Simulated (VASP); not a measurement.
# Ba3CoO5 (I4/mcm) in VASP: single point with r2SCAN

Aim: the single point of Ba3CoO5 with r2SCAN.

Everything below comes from runs of VASP 6.6.1. Logs are shortened: lines on timing, memory, paths and dates and some standing lists are left out, and cuts for length are marked.

## 1. The cell of the first run

Symmetry: I4/mcm, No. 140, tetragonal system. The conventional cell has a = 7.279 Å, b = 7.279 Å, c = 11.648 Å, α = 90.00°, β = 90.00°, γ = 90.00°. Within 3.8 Å of Ba (site symmetry 422) lie 10 O at 2.91 to 3.02 Å and 4 Co at 3.64 Å. Within 3.8 Å of Ba (site symmetry m2m) lie 8 O at 2.64 to 2.94 Å and 2 Co at 3.43 Å and 5 Ba at 3.62 to 3.80 Å. Co (site symmetry -42m) has 4 O at 1.79 Å within 2.4 Å. O (site symmetry 4/m) has 6 Ba at 2.68 to 2.91 Å and 8 O at 3.36 Å within 3.5 Å. Within 2.4 Å of O (site symmetry m) lie 1 Co at 1.79 Å.

## 2. Single point, r2SCAN, collinear spin, ferromagnetic start

Input file POSCAR:

```
Ba3CoO5
1.0
   -3.6394329734      3.6394329734      5.8238567618
    3.6394329734     -3.6394329734      5.8238567618
    3.6394329734      3.6394329734     -5.8238567618
Ba Co O
6 2 10
Direct
    0.7500000000      0.7500000000      0.0000000000
    0.2500000000      0.2500000000      0.0000000000
    0.6759549752      0.1759549752      0.8519099504
    0.3240450248      0.8240450248      0.1480900496
    0.1759549752      0.3240450248      0.5000000000
    0.8240450248      0.6759549752      0.5000000000
    0.2500000000      0.7500000000      0.5000000000
    0.7500000000      0.2500000000      0.5000000000
    0.5000000000      0.5000000000      0.0000000000
    0.0000000000      0.0000000000      0.0000000000
    0.2948257369      0.7948257369      0.7764430632
    0.7051742631      0.2051742631      0.2235569368
    0.0183826736      0.5183826736      0.2235569368
    0.7948257369      0.0183826736      0.5000000000
    0.4816173264      0.7051742631      0.5000000000
    0.9816173264      0.4816173264      0.7764430632
    0.2051742631      0.9816173264      0.5000000000
    0.5183826736      0.2948257369      0.5000000000
```

Input file INCAR.step1:

```
SYSTEM = Ba3CoO5
PREC     = Accurate       ! precision mode
ENCUT    = 520            ! plane-wave cutoff, eV
ISMEAR   = -1             ! smearing method
SIGMA    = 0.01           ! smearing width, eV
LREAL    = Auto         
LASPH    = .True.         ! aspherical terms in the spheres
NELM     = 150            ! most SCF steps
ISPIN    = 2              ! spin polarisation
MAGMOM   = 0 0 0 0 0 0 2.5 2.5 0 0 0 0 0 0 0 0 0 0 ! initial moments
LMAXMIX  = 4              ! l up to which the mixer works
NBANDS   = 88             ! bands
GGA      = PE             ! functional
ALGO     = Normal         ! electronic algorithm
EDIFF    = 1E-4           ! SCF threshold, eV
LWAVE    = .True.         ! write WAVECAR
LCHARG   = .False.        ! write CHGCAR
KPAR     = 4
```

Input file INCAR.step2:

```
SYSTEM = Ba3CoO5
PREC     = Accurate       ! precision mode
ENCUT    = 520            ! plane-wave cutoff, eV
EDIFF    = 1E-6           ! SCF threshold, eV
ISMEAR   = -1             ! smearing method
SIGMA    = 0.01           ! smearing width, eV
LREAL    = Auto         
LASPH    = .True.         ! aspherical terms in the spheres
NELM     = 150            ! most SCF steps
ALGO     = Normal         ! electronic algorithm
ISIF     = 2              ! what is computed and relaxed
LWAVE    = .False.        ! write WAVECAR
LCHARG   = .False.        ! write CHGCAR
ISPIN    = 2              ! spin polarisation
MAGMOM   = 0 0 0 0 0 0 2.5 2.5 0 0 0 0 0 0 0 0 0 0 ! initial moments
LORBIT   = 11             ! projections on sites
LMAXMIX  = 4              ! l up to which the mixer works
METAGGA  = R2SCAN         ! meta-GGA
LMIXTAU  = .True.       
NBANDS   = 88             ! bands
ISTART   = 1            
KPAR     = 4
```

Input file KPOINTS:

```
regular mesh
0
Gamma
  5 5 5
  0 0 0
```

Potentials or basis: VASP PAW PBE potentials, release 64 (Ba_sv, Co, O).

The run is started by

```sh
> cat potpaw_PBE.64/Ba_sv/POTCAR potpaw_PBE.64/Co/POTCAR potpaw_PBE.64/O/POTCAR > POTCAR
> cp INCAR.step1 INCAR
> mpirun -np 4 vasp_std > vasp.out
> cp INCAR.step2 INCAR
> mpirun -np 4 vasp_std > vasp.out
```

OUTCAR:

```text
SYSTEM = Ba3CoO5
   PREC = Accurate
   ENCUT = 520
   EDIFF = 1E-6
   ISMEAR = -1
   LREAL = Auto
   LASPH = .True.
   NELM = 150
   ISIF = 2
   ISPIN = 2
   LORBIT = 11
   METAGGA = R2SCAN
   ISTART = 1

 ion  position               nearest neighbor table
   1  0.750  0.750  0.000-   9 2.91  10 2.91  11 3.02  12 3.02  14 3.02  17 3.02  15 3.02  18 3.02
                            16 3.02  13 3.02   7 3.64   8 3.64   8 3.64   7 3.64   6 3.96   6 3.96
   2  0.250  0.250  0.000-   9 2.91  10 2.91  11 3.02  12 3.02  15 3.02  18 3.02  14 3.02  17 3.02
                            16 3.02  13 3.02   7 3.64   8 3.64   7 3.64   8 3.64   5 3.96   5 3.96
   3  0.676  0.176  0.852-  13 2.64  12 2.64   9 2.68  10 2.68  14 2.94  15 2.94  17 2.94  18 2.94
                             7 3.43   8 3.43   4 3.62   6 3.80   5 3.80   6 3.80   5 3.80   1 3.96
   4  0.324  0.824  0.148-  16 2.64  11 2.64   9 2.68  10 2.68  15 2.94  14 2.94  17 2.94  18 2.94
                             7 3.43   8 3.43   3 3.62   5 3.80   6 3.80   5 3.80   6 3.80   2 3.96
   5  0.176  0.324  0.500-  17 2.64  18 2.64   9 2.68  10 2.68  16 2.94  13 2.94  12 2.94  11 2.94
                             7 3.43   8 3.43   6 3.62   3 3.80   4 3.80   4 3.80   3 3.80   2 3.96
   6  0.824  0.676  0.500-  14 2.64  15 2.64  10 2.68   9 2.68  16 2.94  13 2.94  12 2.94  11 2.94
                             7 3.43   8 3.43   5 3.62   3 3.80   4 3.80   3 3.80   4 3.80   1 3.96
   7  0.250  0.750  0.500-  11 1.79  13 1.79  15 1.79  17 1.79   3 3.43   4 3.43   5 3.43   6 3.43
                             1 3.64   2 3.64   2 3.64   1 3.64
   8  0.750  0.250  0.500-  12 1.79  16 1.79  14 1.79  18 1.79   3 3.43   4 3.43   5 3.43   6 3.43
                             1 3.64   2 3.64   1 3.64   2 3.64
   9  0.500  0.500  0.000-   3 2.68   4 2.68   6 2.68   5 2.68   1 2.91   2 2.91
  10  0.000  0.000  0.000-   3 2.68   4 2.68   5 2.68   6 2.68   1 2.91   2 2.91
  11  0.295  0.795  0.776-   7 1.79   4 2.64   6 2.94   5 2.94   1 3.02   2 3.02
  12  0.705  0.205  0.224-   8 1.79   3 2.64   6 2.94   5 2.94   1 3.02   2 3.02
  13  0.018  0.518  0.224-   7 1.79   3 2.64   6 2.94   5 2.94   1 3.02   2 3.02
  14  0.795  0.018  0.500-   8 1.79   6 2.64   3 2.94   4 2.94   2 3.02   1 3.02
  15  0.482  0.705  0.500-   7 1.79   6 2.64   3 2.94   4 2.94   1 3.02   2 3.02
  16  0.982  0.482  0.776-   8 1.79   4 2.64   6 2.94   5 2.94   1 3.02   2 3.02
  17  0.205  0.982  0.500-   7 1.79   5 2.64   3 2.94   4 2.94   2 3.02   1 3.02
  18  0.518  0.295  0.500-   8 1.79   5 2.64   3 2.94   4 2.94   1 3.02   2 3.02

  LATTYP: Found a body centered tetragonal cell.
 ALAT       =     7.2788659468
 C/A-ratio  =     1.6002099240

  Lattice vectors:

 A1 = (  -3.6394329734,   3.6394329734,   5.8238567618)
 A2 = (   3.6394329734,  -3.6394329734,   5.8238567618)
 A3 = (   3.6394329734,   3.6394329734,  -5.8238567618)

Analysis of symmetry for initial positions (statically):
=====================================================================
 Subroutine PRICEL returns:
 Original cell was already a primitive cell.

 Routine SETGRP: Setting up the symmetry group for a
 body centered tetragonal supercell.

 Subroutine GETGRP returns: Found 16 space group operations
 (whereof  8 operations were pure point group operations)
 out of a pool of 16 trial point group operations.

The static configuration has the point symmetry C_4h.
 The point group associated with its full space group is D_4h.

Analysis of symmetry for dynamics (positions and initial velocities):
=====================================================================
 Subroutine PRICEL returns:
 Original cell was already a primitive cell.

 Routine SETGRP: Setting up the symmetry group for a
 body centered tetragonal supercell.

 Subroutine GETGRP returns: Found 16 space group operations
 (whereof  8 operations were pure point group operations)
 out of a pool of 16 trial point group operations.

The dynamic configuration has the point symmetry C_4h.
 The point group associated with its full space group is D_4h.

Analysis of structural, dynamic, and magnetic symmetry:
=====================================================================
 Subroutine PRICEL returns:
 Original cell was already a primitive cell.

 Routine SETGRP: Setting up the symmetry group for a
 body centered tetragonal supercell.

 Subroutine GETGRP returns: Found 16 space group operations
 (whereof  8 operations were pure point group operations)
 out of a pool of 16 trial point group operations.

The overall configuration has the point symmetry C_4h.
 The point group associated with its full space group is D_4h.

 Subroutine INISYM returns: Found 16 space group operations
 (whereof  8 operations are pure point group operations),
 and found     1 'primitive' translations

----------------------------------------------------------------------------------------

[... 116 lines left out ...]
   NELM   =    150;   NELMIN=  2; NELMDL=  0     # of ELM steps
   EDIFF  = 0.1E-05   stopping-criterion for ELM
   LREAL  =      T    real-space projection
   EDIFFG = 0.1E-04   stopping-criterion for IOM
   NSW    =      0    number of steps for IOM
   IBRION =     -1    ionic relax: 0-MD 1-quasi-New 2-CG
   NFREE  =      0    steps in history (QN), initial steepest desc. (CG)
   ISIF   =      2    stress and relaxation
   ISYM   =      2    0-nonsym 1-usesym 2-fastsym
   POTIM  = 0.5000    time-step for ionic-motion
   TEBEG  =    0.0;   TEEND  =   0.0 temperature during run
   PSTRESS=    0.0 pullay stress
   NELECT =     138.0000    total number of electrons
   NUPDOWN=      -1.0000    fix difference up-down
   EMIN   =  10.00;   EMAX   =-10.00  energy-range for DOS
   EFERMI =   0.00;   METHOD = LEGACY
   ISMEAR =    -1;   SIGMA  =   0.01  broadening in eV -4-tet -1-fermi 0-gaus
   EFERMI_NEDOS =   21; number of points for ismear=-14 and -15
   IALGO  =     38    algorithm
   IMIX   =      4    mixing-type and parameters
     AMIX     =   0.40;   BMIX     =  1.00
     AMIX_MAG =   1.60;   BMIX_MAG =  1.00
  volume/ion in A,a.u.               =      17.14       115.68
  Fermi-wavevector in a.u.,A,eV,Ry     =   1.251954  2.365851 21.325631  1.567390
  Thomas-Fermi vector in A             =   2.385877
   LORBIT       =     11    0 simple, 1 ext, 2 COOP (PROOUT), +10 PAW based schemes
   METAGGA = R2SCAN    functional components
   LHFCALC =     F    Hartree Fock is set to
   AEXX    =    0.0000 exact exchange contribution
   IVDW    =     0    specifies the selected vdW correction
   LEPSILON=     F    determine dielectric tensor
   LRPA    =     F    only Hartree local field effects (RPA)
 spin polarized calculation
  energy-cutoff  :      520.00
  volume of cell :      308.56
 maximum number of plane-waves:      8351
 NGX is ok and might be reduce to    60
   NGX = 29   NGY = 29   NGZ = 29

 number of electron     138.0000009 magnetization       9.9999993

 number of electron     138.0000009 magnetization      10.0000007

 Free energy of the ion-electron system (eV)
  ---------------------------------------------------
  ext. energy  EPLUGINS =         0.00000000
  ---------------------------------------------------
  free energy    TOTEN  =      -287.53130396 eV

  energy without entropy =     -287.53130396  energy(sigma->0) =     -287.53130396

 E-fermi :   2.8768     XC(G=0): -10.6703

 val. band max:        2.6004873855   @ k =  -0.4000  -0.4000   0.4000
 cond. band min:       3.1594295714   @ k =   0.0000   0.0000   0.0000
 fundamental gap:      0.5589421860
 Fermi energy:         2.8768333502

 spin component 1

 k-point     1 :       0.0000    0.0000    0.0000
  band No.  band energies     occupation
      1     -24.6303      1.00000
      2     -24.5862      1.00000
      3     -24.1996      1.00000
      4     -23.9980      1.00000
      5     -23.9980      1.00000
      6     -23.9736      1.00000
[... 1501 lines left out ...]
     80       8.4547      0.00000
     81       8.4683      0.00000
 Fermi energy:         2.8768333502

 spin component 2

 k-point     1 :       0.0000    0.0000    0.0000
  band No.  band energies     occupation
      1     -24.6280      1.00000
      2     -24.5872      1.00000
      3     -24.1844      1.00000
      4     -23.9846      1.00000
      5     -23.9846      1.00000
      6     -23.9617      1.00000
[... 1501 lines left out ...]
     80       8.5842      0.00000
     81       8.6447      0.00000
 [bands above 81 left out]

------------------------ aborting loop because EDIFF is reached ----------------------------------------

  FORCE on cell =-STRESS in cart. coord.  units (eV):
  Direction    XX          YY          ZZ          XY          YZ          ZX
  --------------------------------------------------------------------------------------
  -------------------------------------------------------------------------------------
  Total        3.0383594      3.0383594      2.6203496      0.0000000     -0.0000000      0.0000000
  in kB       15.7765338     15.7765338     13.6060386      0.0000000     -0.0000000      0.0000000
  external PRESSURE =      15.0530354 kB  Pullay stress =       0.0000000 kB

 VOLUME and BASIS-vectors are now :
 -----------------------------------------------------------------------------
  energy-cutoff  :      520.00
  volume of cell :      308.56
      direct lattice vectors                 reciprocal lattice vectors
    -3.639432973  3.639432973  5.823856762     0.000000000  0.137384039  0.085853760
     3.639432973 -3.639432973  5.823856762     0.137384039  0.000000000  0.085853760
     3.639432973  3.639432973 -5.823856762     0.137384039  0.137384039  0.000000000

 POSITION                                       TOTAL-FORCE (eV/Angst)
 -----------------------------------------------------------------------------------
      0.00000      0.00000      8.73579         0.000000     -0.000000      0.000000
      0.00000      0.00000      2.91193         0.000000     -0.000000      0.000000
      1.28075      4.92019      0.00000        -0.088085     -0.088085      0.000000
      2.35868     -1.28075      5.82386         0.088085      0.088085      0.000000
      2.35868      1.28075      0.00000         0.088085     -0.088085      0.000000
      1.28075      2.35868      5.82386        -0.088085      0.088085      0.000000
[... 10 lines left out ...]
      4.64553     -1.00610      3.99978         0.007292     -0.007292     -0.023973
      1.00610      2.63334      1.82408         0.007292     -0.007292      0.023973
 -----------------------------------------------------------------------------------
    total drift:                               -0.000000      0.000000      0.000000

  FREE ENERGIE OF THE ION-ELECTRON SYSTEM (eV)
  ---------------------------------------------------
  free  energy   TOTEN  =      -287.5313039585 eV

  energy  without entropy=     -287.5313039585  energy(sigma->0) =     -287.53130396

 total charge

# of ion       s       p       d       tot
------------------------------------------
    1        2.008   5.633   0.215   7.856
    2        2.008   5.633   0.215   7.856
    3        2.022   5.642   0.325   7.988
    4        2.022   5.642   0.325   7.988
    5        2.022   5.642   0.325   7.988
    6        2.022   5.642   0.325   7.988
[... 10 lines left out ...]
   17        1.572   3.419   0.000   4.991
   18        1.572   3.419   0.000   4.991
--------------------------------------------------
tot         28.851  69.633  15.783 114.267

 magnetization (x)

# of ion       s       p       d       tot
------------------------------------------
    1        0.001   0.002  -0.008  -0.006
    2        0.001   0.002  -0.008  -0.006
    3        0.002   0.007   0.005   0.014
    4        0.002   0.007   0.005   0.014
    5        0.002   0.007   0.005   0.014
    6        0.002   0.007   0.005   0.014
[... 10 lines left out ...]
   17        0.010   0.381   0.000   0.391
   18        0.010   0.381   0.000   0.391
--------------------------------------------------
tot          0.103   3.370   5.948   9.421
```

Wall time 18 min (4 MPI ranks of Intel Xeon 6975P-C (Granite Rapids), shared host); peak memory 1.2 GiB.

What came out:

```yaml
Free_energy: -287.5313 eV
Pressure: 1.5 GPa
Largest_force: 0.125 eV/Å
Band_gap_on_the_k_mesh: 0.56 eV (least direct gap 0.56 eV)
Net_moment: 10.00 μB per cell
Site_moments: Ba -0.01, +0.01 (each value once); Co +3.08; O +0.05, +0.39 (each value once) μB
Valence_electrons_inside_the_program's_atomic_spheres: Ba 7.86, 7.99 (each value once); Co 8.36; O 4.98, 4.99 (each value once)
```

Forces on the atoms (eV/Å):
```
Ba   0.000  0.000  0.000
Ba   0.000  0.000  0.000
Ba  -0.088 -0.088  0.000
Ba   0.088  0.088  0.000
Ba   0.088 -0.088  0.000
Ba  -0.088  0.088  0.000
Co   0.000  0.000  0.000
Co   0.000  0.000  0.000
O    0.000  0.000  0.000
O    0.000  0.000  0.000
O    0.007  0.007  0.024
O   -0.007 -0.007 -0.024
O   -0.007 -0.007  0.024
O   -0.007  0.007  0.024
O   -0.007  0.007 -0.024
O    0.007  0.007 -0.024
O    0.007 -0.007 -0.024
O    0.007 -0.007  0.024
```

Stress tensor (GPa, compression positive):
```
1.58 0.00 0.00
0.00 1.58 0.00
0.00 0.00 1.36
```

Caveat: the PAW data sets were made with another functional, which shifts forces and pressure a little; spin-orbit coupling is left out, which moves the levels of the heavy elements; an odd mesh through Γ misses points on the zone boundary, where band edges can lie.
